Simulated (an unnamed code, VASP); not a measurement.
# Cross-check of BP between VASP and the unnamed code

Wanted: the spread between two codes on one cell, functional and k mesh. The cell is taken from a series of runs on this material, whose earlier steps may have relaxed, scaled, displaced or heated it; both programs get it as it stands.

Program: the unnamed code. Level of theory: plane waves, with VASP 6.6.1 beside it; RPBE. Results are calculated unless marked as measured.

## 1. The starting structure

Symmetry: F-43m, No. 216, cubic system. The conventional cell has a = 4.552 Å, b = 4.552 Å, c = 4.552 Å, α = 90.00°, β = 90.00°, γ = 90.00°. Nearest to B lie 4 P at 1.97 Å. P has 4 B at 1.97 Å nearest. Farther neighbours are not listed.

As a file:

```xyz
2
Lattice="0.0000 2.2760 2.2760 2.2760 0.0000 2.2760 2.2760 2.2760 0.0000" Properties=species:S:1:pos:R:3 pbc="T T T"
B     0.0000    0.0000    0.0000
P     1.1380    1.1380    1.1380
```

## 2. VASP: zone-centre phonons, RPBE, pair 1

Second derivatives magnify differences that forces hide, and they need a tight electronic threshold.

Lines of VASP's logs that name or quote its potential files are left out.

The input, INCAR:

```
SYSTEM = BP
PREC = Accurate
ENCUT = 500
EDIFF = 1E-08
NELM = 120
ISMEAR = 0
SIGMA = 0.01
LREAL = .FALSE.
ALGO = Normal
GGA = RP
NBANDS = 10
LORBIT = 11
LWAVE = .FALSE.
LCHARG = .FALSE.
ISIF = 2
IBRION = 8
LEPSILON = .TRUE.
LASPH = .TRUE.
GGA_COMPAT = .FALSE.
EFERMI = MIDGAP
KPAR = 2
```

The input, POSCAR:

```
BP
1.0
    0.0000000000      2.2759982044      2.2759982044
    2.2759982044      0.0000000000      2.2759982044
    2.2759982044      2.2759982044      0.0000000000
B P
1 1
Direct
    0.0000000000      0.0000000000      0.0000000000
    0.2500000000      0.2500000000      0.2500000000
```

The input, KPOINTS:

```
Automatic mesh
0
Gamma
10 10 10
0 0 0
```

The projector-augmented-wave data sets are B and P (PBE family, release 64).

Command:

```bash
mpirun -np 2 vasp_std
```

Numbers of over 12 decimals in the logs are rounded to 6 here.

Log:

```text
[banner, memory and clock lines left out]
running    2 mpi-ranks, on    1 nodes
 distrk:  each k-point on    1 cores,    2 groups
 distr:  one band on    1 cores,    1 groups

 POSCAR found type information on POSCAR B P
 POSCAR found :  2 types and       2 ions
|                                                                             |
|               ----> ADVICE to this user running VASP <----                  |
|                                                                             |
|     You enforced a specific xc type in the INCAR file but a different       |
|     [... a line on the potential file left out ...]
|     I HOPE YOU KNOW WHAT YOU ARE DOING!                                     |
|                                                                             |

 LDA part: xc-table for (Slater+PW92), standard interpolation
 POSCAR, INCAR and KPOINTS ok, starting setup
 FFT: planning ... GRIDC
 FFT: planning ... GRID_SOFT
 FFT: planning ... GRID
 WAVECAR not read
 entering main loop
       N       E                     dE             d eps       ncg     rms          rms(c)
DAV:   1     0.894958747960E+01    0.89496E+01   -0.39585E+03   940   0.701E+02
DAV:   2    -0.124059514367E+02   -0.21356E+02   -0.20568E+02  1352   0.109E+02
DAV:   3    -0.129054243631E+02   -0.49947E+00   -0.49848E+00  1164   0.152E+01
DAV:   4    -0.129073390731E+02   -0.19147E-02   -0.19145E-02  1180   0.108E+00
DAV:   5    -0.129073479281E+02   -0.88550E-05   -0.88546E-05  1162   0.651E-02    0.789E+00
DAV:   6    -0.123549470044E+02    0.55240E+00   -0.13030E+00  1054   0.526E+00    0.437E+00
DAV:   7    -0.122762267610E+02    0.78720E-01   -0.23753E-01  1248   0.258E+00    0.138E+00
DAV:   8    -0.122716615986E+02    0.45652E-02   -0.25280E-02  1088   0.997E-01    0.185E-01
DAV:   9    -0.122723124045E+02   -0.65081E-03   -0.84481E-04  1076   0.206E-01    0.812E-02
DAV:  10    -0.122726593606E+02   -0.34696E-03   -0.49580E-04  1120   0.151E-01    0.278E-02
DAV:  11    -0.122726762101E+02   -0.16850E-04   -0.23605E-05  1212   0.354E-02    0.241E-02
DAV:  12    -0.122726787504E+02   -0.25404E-05   -0.42176E-06  1098   0.147E-02    0.547E-03
DAV:  13    -0.122726787397E+02    0.10782E-07   -0.55308E-08  1254   0.179E-03    0.384E-03
DAV:  14    -0.122726788019E+02   -0.62204E-07   -0.63997E-08  1054   0.177E-03    0.873E-04
DAV:  15    -0.122726787790E+02    0.22819E-07   -0.18406E-09   618   0.340E-04    0.485E-04
DAV:  16    -0.122726787842E+02   -0.51466E-08   -0.90106E-10   514   0.163E-04
   1 F= -.12272679E+02 E0= -.12272679E+02  d E =0.000000E+00
 Linear response reoptimize wavefunctions to high precision
DAV:   1    -0.122726787820E+02    0.22178E-08   -0.33653E-11   598   0.492E-05
DAV:   2    -0.122726787820E+02    0.15461E-10   -0.12590E-12   500   0.114E-05
 Linear response G [H, r] |phi>, progress :
  Direction:   1
       N       E                     dE             d eps       ncg     rms
RMM:   1    -0.448175240591E+02   -0.44818E+02   -0.89511E+01  2355   0.451E+01
RMM:   2    -0.329845831088E+02    0.11833E+02   -0.12772E+00  1527   0.113E+01
RMM:   3    -0.331187514924E+02   -0.13417E+00    0.68089E-03  1613   0.124E+00
RMM:   4    -0.331179404935E+02    0.81100E-03    0.51436E-02  1660   0.160E-01
RMM:   5    -0.331226299480E+02   -0.46895E-02    0.50258E-03  1655   0.216E-02
RMM:   6    -0.331230418951E+02   -0.41195E-03    0.91773E-04  1713   0.343E-03
RMM:   7    -0.331231206579E+02   -0.78763E-04    0.12264E-04  1657   0.653E-04
RMM:   8    -0.331231241413E+02   -0.34834E-05    0.49937E-05  1436   0.222E-04
RMM:   9    -0.331231284129E+02   -0.42716E-05   -0.42269E-05  1177   0.166E-04
RMM:  10    -0.331231281528E+02    0.26009E-06   -0.19978E-05  1069   0.162E-04
RMM:  11    -0.331231282394E+02   -0.86608E-07   -0.51713E-05   932   0.163E-04
RMM:  12    -0.331231268710E+02    0.13684E-05   -0.58749E-06   764   0.161E-04
 Linear response G [H, r] |phi>, progress :
  Direction:   2
       N       E                     dE             d eps       ncg     rms
RMM:   1    -0.413232773314E+02   -0.41323E+02   -0.86398E+01  2348   0.431E+01
RMM:   2    -0.338456643356E+02    0.74776E+01   -0.25496E-01  1510   0.972E+00
RMM:   3    -0.340055068934E+02   -0.15984E+00    0.24967E-02  1605   0.103E+00
RMM:   4    -0.340052510414E+02    0.25585E-03    0.51416E-02  1667   0.137E-01
RMM:   5    -0.340099370049E+02   -0.46860E-02    0.49126E-03  1665   0.186E-02
RMM:   6    -0.340103487251E+02   -0.41172E-03    0.80429E-04  1722   0.294E-03
RMM:   7    -0.340104257648E+02   -0.77040E-04    0.28149E-05  1649   0.507E-04
RMM:   8    -0.340104368688E+02   -0.11104E-04   -0.11879E-04  1424   0.134E-04
RMM:   9    -0.340104430267E+02   -0.61579E-05   -0.32045E-04  1206   0.867E-05
RMM:  10    -0.340104390113E+02    0.40155E-05   -0.16958E-04  1125   0.849E-05
[...]
RMM:   3    -0.202452058042E+02    0.31744E-01   -0.47634E-02  1593   0.118E+00
RMM:   4    -0.202443133502E+02    0.89245E-03   -0.51722E-04  1642   0.155E-01
RMM:   5    -0.202443121874E+02    0.11628E-05   -0.15159E-05  1651   0.221E-02
RMM:   6    -0.202443122654E+02   -0.78083E-07   -0.43249E-07  1655   0.357E-03
RMM:   7    -0.202443122759E+02   -0.10456E-07    0.56976E-08  1593   0.695E-04
RMM:   8    -0.202443123926E+02   -0.11669E-06    0.83133E-08  1394   0.226E-04
[...]
RMM:   4    -0.573734142951E+00   -0.23380E-01   -0.77671E-03  5617   0.535E-01    0.142E-01
RMM:   5    -0.582255151340E+00   -0.85210E-02   -0.30225E-04  5643   0.127E-01    0.224E-02
RMM:   6    -0.582394602484E+00   -0.13945E-03   -0.60220E-06  5914   0.162E-02    0.118E-02
RMM:   7    -0.582783136532E+00   -0.38853E-03   -0.57608E-06  5624   0.179E-02    0.101E-03
RMM:   8    -0.582797702891E+00   -0.14566E-04   -0.82968E-08  6101   0.132E-03    0.592E-04
RMM:   9    -0.582806253136E+00   -0.85502E-05   -0.41922E-08  5810   0.121E-03    0.139E-04
RMM:  10    -0.582806515596E+00   -0.26246E-06   -0.14931E-10  5653   0.986E-05    0.339E-05
RMM:  11    -0.582807154725E+00   -0.63913E-06    0.94140E-10  4840   0.117E-04    0.859E-06
 change of polarisation eV/A/(eV/A) component  1 :     1.080     0.294     0.183
 dielectric tensor                  component  1 :     9.288     2.255     1.408
 Linear response to external field, progress :
  Direction:   2
       N       E                     dE             d eps       ncg     rms          rms(c)
RMM:   1    -0.537877599818E+00   -0.53788E+00   -0.24058E+00  7735   0.297E+00
RMM:   2    -0.559366823631E+00   -0.21489E-01   -0.56215E-03  5546   0.460E-01    0.125E+00
RMM:   3    -0.550354717997E+00    0.90121E-02   -0.70056E-03  5668   0.491E-01    0.723E-01
RMM:   4    -0.573733967505E+00   -0.23379E-01   -0.77666E-03  5617   0.535E-01    0.142E-01
RMM:   5    -0.582254849918E+00   -0.85209E-02   -0.30239E-04  5643   0.127E-01    0.224E-02
RMM:   6    -0.582394457328E+00   -0.13961E-03   -0.60468E-06  5912   0.162E-02    0.118E-02
RMM:   7    -0.582783009632E+00   -0.38855E-03   -0.57579E-06  5623   0.179E-02    0.101E-03
RMM:   8    -0.582797581216E+00   -0.14572E-04   -0.81368E-08  6093   0.132E-03    0.593E-04
RMM:   9    -0.582806134076E+00   -0.85529E-05   -0.37752E-08  5818   0.121E-03    0.139E-04
RMM:  10    -0.582806398113E+00   -0.26404E-06    0.47598E-10  5639   0.986E-05    0.339E-05
RMM:  11    -0.582807037191E+00   -0.63908E-06   -0.80998E-09  4864   0.117E-04    0.859E-06
 change of polarisation eV/A/(eV/A) component  2 :     0.260     1.080     0.172
 dielectric tensor                  component  2 :     1.992     9.288     1.320
 Linear response to external field, progress :
  Direction:   3
       N       E                     dE             d eps       ncg     rms          rms(c)
RMM:   1    -0.537932865644E+00   -0.53793E+00   -0.24064E+00  7735   0.297E+00
RMM:   2    -0.559366292596E+00   -0.21433E-01   -0.56233E-03  5546   0.460E-01    0.125E+00
RMM:   3    -0.550354567393E+00    0.90117E-02   -0.70090E-03  5668   0.491E-01    0.723E-01
RMM:   4    -0.573733527603E+00   -0.23379E-01   -0.77687E-03  5617   0.535E-01    0.142E-01
RMM:   5    -0.582254778460E+00   -0.85213E-02   -0.30236E-04  5644   0.127E-01    0.224E-02
RMM:   6    -0.582394508738E+00   -0.13973E-03   -0.60443E-06  5912   0.162E-02    0.118E-02
RMM:   7    -0.582783002860E+00   -0.38849E-03   -0.57559E-06  5627   0.179E-02    0.101E-03
RMM:   8    -0.582797586983E+00   -0.14584E-04   -0.81349E-08  6106   0.132E-03    0.593E-04
RMM:   9    -0.582806133903E+00   -0.85469E-05   -0.37976E-08  5811   0.121E-03    0.139E-04
RMM:  10    -0.582806398987E+00   -0.26508E-06    0.36599E-10  5612   0.986E-05    0.339E-05
RMM:  11    -0.582807037391E+00   -0.63840E-06   -0.10495E-09  4862   0.117E-04    0.858E-06
 change of polarisation eV/A/(eV/A) component  3 :     0.210     0.268     1.080
 dielectric tensor                  component  3 :     1.608     2.054     9.288
 Linear response DOF=           2
 Linear response progress:
  Degree of freedom:   1/  2
       N       E                     dE             d eps       ncg     rms          rms(c)
RMM:   1    -0.445849149280E-01   -0.44585E-01   -0.58724E-03  8296   0.115E+00
RMM:   2    -0.409639210931E-01    0.36210E-02   -0.20897E-03  5396   0.240E-01    0.142E-01
RMM:   3    -0.409112300101E-01    0.52691E-04   -0.42132E-04  5554   0.815E-02    0.760E-02
RMM:   4    -0.412717553386E-01   -0.36053E-03   -0.34140E-04  5439   0.788E-02    0.984E-03
RMM:   5    -0.412212395462E-01    0.50516E-04   -0.95879E-06  5758   0.125E-02    0.116E-03
RMM:   6    -0.412202067034E-01    0.10328E-05   -0.10098E-06  5791   0.172E-03    0.622E-04
RMM:   7    -0.412186152103E-01    0.15915E-05   -0.90943E-07  5819   0.643E-04    0.117E-04
RMM:   8    -0.412190542730E-01   -0.43906E-06   -0.52552E-08  5950   0.193E-04    0.271E-05
RMM:   9    -0.412188918079E-01    0.16247E-06    0.14619E-07  5975   0.573E-05    0.885E-06
RMM:  10    -0.412189194882E-01   -0.27680E-07    0.63041E-08  6087   0.270E-05    0.131E-06
RMM:  11    -0.412189121746E-01    0.73136E-08    0.56763E-08  6046   0.928E-06    0.400E-07
 first order change of Fermi-energy  -0.25645E+01
 force on displaced ion       1 direction 1 : -18.918  -0.000  -0.000
 Born effective charge ion    1 direction 1 :  -0.464   0.000   0.000
 Linear response progress:
  Degree of freedom:   2/  2
       N       E                     dE             d eps       ncg     rms          rms(c)
RMM:   1    -0.433625462730E-01   -0.43363E-01    0.36054E-03  7970   0.141E+00
RMM:   2    -0.402506304997E-01    0.31119E-02    0.14588E-03  5298   0.219E-01    0.150E-01
RMM:   3    -0.404801969765E-01   -0.22957E-03    0.45274E-05  5623   0.385E-02    0.856E-02
RMM:   4    -0.407602579012E-01   -0.28006E-03   -0.17336E-04  5512   0.410E-02    0.989E-03
RMM:   5    -0.407201660640E-01    0.40092E-04   -0.31186E-05  5814   0.691E-03    0.494E-03
RMM:   6    -0.407085188184E-01    0.11647E-04   -0.41153E-06  5795   0.116E-03    0.274E-03
RMM:   7    -0.407060335430E-01    0.24853E-05   -0.36012E-07  5672   0.115E-03    0.188E-04
RMM:   8    -0.407054830202E-01    0.55052E-06   -0.42243E-07  5990   0.117E-04    0.109E-04
RMM:   9    -0.407054348983E-01    0.48122E-07   -0.28642E-07  5817   0.737E-05    0.187E-05
RMM:  10    -0.407054600273E-01   -0.25129E-07   -0.23025E-07  6159   0.215E-05    0.109E-05
RMM:  11    -0.407054583108E-01    0.17166E-08   -0.29207E-07  5950   0.121E-05    0.109E-06
RMM:  12    -0.407054562532E-01    0.20576E-08   -0.25776E-07  5232   0.759E-06    0.540E-07
RMM:  13    -0.407054563276E-01   -0.74400E-10   -0.24433E-07  2863   0.708E-06    0.247E-08
 first order change of Fermi-energy   0.25648E+01
 force on displaced ion       2 direction 1 : -18.921   0.000   0.000
 Born effective charge ion    2 direction 1 :   0.447   0.000   0.000
 Born effective charges drift removed
 Linear response finished
```

From OUTCAR (step 2):

```text
ion  position               nearest neighbor table
   1  0.000  0.000  0.000-   2 1.97   2 1.97   2 1.97   2 1.97
   2  0.250  0.250  0.250-   1 1.97   1 1.97   1 1.97   1 1.97

  LATTYP: Found a face centered cubic cell.
 ALAT       =     4.5519964088

 Subroutine GETGRP returns: Found 24 space group operations
 (whereof 24 operations were pure point group operations)

The static configuration has the point symmetry T_d .

 Found     47 irreducible k-points:

   k-points           NKPTS =     47   k-points in BZ     NKDIM =     47   number of bands    NBANDS=     10

   dimension x,y,z NGX =    24 NGY =   24 NGZ =   24
   dimension x,y,z NGXF=    48 NGYF=   48 NGZF=   48

   ENCUT  =  500.0 eV  36.75 Ry    6.06 a.u.   5.87  5.87  5.87*2*pi/ulx,y,z

   NELECT =       8.0000    total number of electrons

 k-points in reciprocal lattice and weights: Automatic mesh
   0.00000000  0.00000000  0.00000000       0.001
   0.10000000  0.00000000  0.00000000       0.008
   0.20000000  0.00000000  0.00000000       0.008
   0.30000000  0.00000000  0.00000000       0.008
   0.40000000  0.00000000  0.00000000       0.008
   0.50000000  0.00000000  0.00000000       0.004
   0.10000000  0.10000000  0.00000000       0.006
   0.20000000  0.10000000  0.00000000       0.024
   0.30000000  0.10000000  0.00000000       0.024
[...]
-0.30000000  0.40000000  0.20000000       0.024
  -0.30000000  0.50000000  0.20000000       0.012

 average (electrostatic) potential at core
       1 -25.0088       2 -81.4557

  Total        0.2905219      0.2905219      0.2905219      0.0000000      0.0000000     -0.0000000
  in kB       19.7398433     19.7398433     19.7398433      0.0000000      0.0000000     -0.0000000
  external PRESSURE =      19.7398433 kB  Pullay stress =       0.0000000 kB

  energy-cutoff  :      500.00
  volume of cell :       23.58
      direct lattice vectors                 reciprocal lattice vectors
     0.000000000  2.275998204  2.275998204    -0.219683829  0.219683829  0.219683829
     2.275998204  0.000000000  2.275998204     0.219683829 -0.219683829  0.219683829
     2.275998204  2.275998204  0.000000000     0.219683829  0.219683829 -0.219683829

 POSITION                                       TOTAL-FORCE (eV/Angst)
 -----------------------------------------------------------------------------------
      0.00000      0.00000      0.00000         0.000000      0.000000      0.000000
      1.13800      1.13800      1.13800        -0.000000     -0.000000     -0.000000
 -----------------------------------------------------------------------------------
    total drift:                                0.000000      0.000000      0.000000

 MACROSCOPIC STATIC DIELECTRIC TENSOR (including local field effects in DFT)
 ------------------------------------------------------
           9.288471     0.000000     0.000000
          -0.000000     9.288471     0.000000
          -0.000000    -0.000000     9.288471
 ------------------------------------------------------

 PIEZOELECTRIC TENSOR (including local field effects)  for field in x, y, z        (C/m^2)
          XX          YY          ZZ          XY          YZ          ZX
  --------------------------------------------------------------------------------
  x     0.00000     0.00000     0.00000     0.00000     0.09488     0.00000
  y    -0.00000    -0.00000    -0.00000     0.00000     0.00000     0.09488
  z     0.00000     0.00000     0.00000     0.09488     0.00000     0.00000

 BORN EFFECTIVE CHARGES (including local field effects) (in |e|, cummulative output)
 ---------------------------------------------------------------------------------
 ion    1
    1    -0.45744     0.00000    -0.00000
    2    -0.00000    -0.45744    -0.00000
    3     0.00000    -0.00000    -0.45744
 ion    2
    1     0.45744    -0.00000     0.00000
    2     0.00000     0.45744     0.00000
    3    -0.00000     0.00000     0.45744

 Eigenvectors and eigenvalues of the dynamical matrix
 ----------------------------------------------------

   1 f  =   24.020225 THz   150.923526 2PiTHz  801.228467 cm-1    99.339624 meV
             X         Y         Z           dx          dy          dz
      0.000000  0.000000  0.000000    -0.000000   -0.860952    0.000000
      1.137999  1.137999  1.137999     0.000000    0.508687    0.000000

   2 f  =   24.020225 THz   150.923526 2PiTHz  801.228467 cm-1    99.339624 meV
             X         Y         Z           dx          dy          dz
      0.000000  0.000000  0.000000     0.000000    0.000000    0.860952
      1.137999  1.137999  1.137999     0.000000    0.000000   -0.508687

   3 f  =   24.020225 THz   150.923526 2PiTHz  801.228467 cm-1    99.339624 meV
             X         Y         Z           dx          dy          dz
      0.000000  0.000000  0.000000     0.860952    0.000000    0.000000
      1.137999  1.137999  1.137999    -0.508687    0.000000    0.000000

   4 f/i=    0.000899 THz     0.005650 2PiTHz    0.029994 cm-1     0.003719 meV
             X         Y         Z           dx          dy          dz
      0.000000  0.000000  0.000000    -0.435165   -0.263426    0.000000
      1.137999  1.137999  1.137999    -0.736517   -0.445849    0.000000

   5 f/i=    0.000899 THz     0.005650 2PiTHz    0.029994 cm-1     0.003719 meV
             X         Y         Z           dx          dy          dz
      0.000000  0.000000  0.000000     0.000000    0.000000   -0.508687
      1.137999  1.137999  1.137999     0.000000    0.000000   -0.860952

   6 f/i=    0.000899 THz     0.005650 2PiTHz    0.029994 cm-1     0.003719 meV
             X         Y         Z           dx          dy          dz
      0.000000  0.000000  0.000000    -0.263426    0.435165    0.000000
      1.137999  1.137999  1.137999    -0.445849    0.736517    0.000000

 MACROSCOPIC STATIC DIELECTRIC TENSOR IONIC CONTRIBUTION
 ------------------------------------------------------
           0.084874    -0.000000     0.000000
          -0.000000     0.084874    -0.000000
           0.000000    -0.000000     0.084874
 ------------------------------------------------------

 ELASTIC MODULI CONTR FROM IONIC RELAXATION (kBar)
 Direction    XX          YY          ZZ          XY          YZ          ZX
 --------------------------------------------------------------------------------
 XX          -0.0000      0.0000      0.0000      0.0000     -0.0000     -0.0000
 YY           0.0000     -0.0000      0.0000      0.0000      0.0000      0.0000
 ZZ           0.0000      0.0000     -0.0000     -0.0000      0.0000     -0.0000
 XY           0.0000      0.0000     -0.0000   -170.5065      0.0000      0.0000
 YZ          -0.0000      0.0000      0.0000      0.0000   -170.5065      0.0000
 ZX          -0.0000      0.0000     -0.0000      0.0000      0.0000   -170.5065
 --------------------------------------------------------------------------------

 PIEZOELECTRIC TENSOR IONIC CONTR  for field in x, y, z        (C/m^2)
          XX          YY          ZZ          XY          YZ          ZX
  --------------------------------------------------------------------------------
  x    -0.00000     0.00000     0.00000    -0.00000    -0.11320     0.00000
  y    -0.00000     0.00000    -0.00000     0.00000    -0.00000    -0.11320
  z     0.00000     0.00000    -0.00000    -0.11320     0.00000     0.00000
```

(Part 1 of 3 ends here.)

[Lines on the potential files, build, host, timing and source positions are cut from VASP's logs without a mark.]

[Logs are printed without paths, hosts, clocks, repeated set-up lines and the standing remarks that a program may print on its own settings, such as how far it seeks lower states.]

[Hosts, paths, dates, database ids (printed as entryN), source tags and the programs' standing remarks are cut or masked in the printed files.]

[VASP runs that did not converge can be left out without a line of their own.]
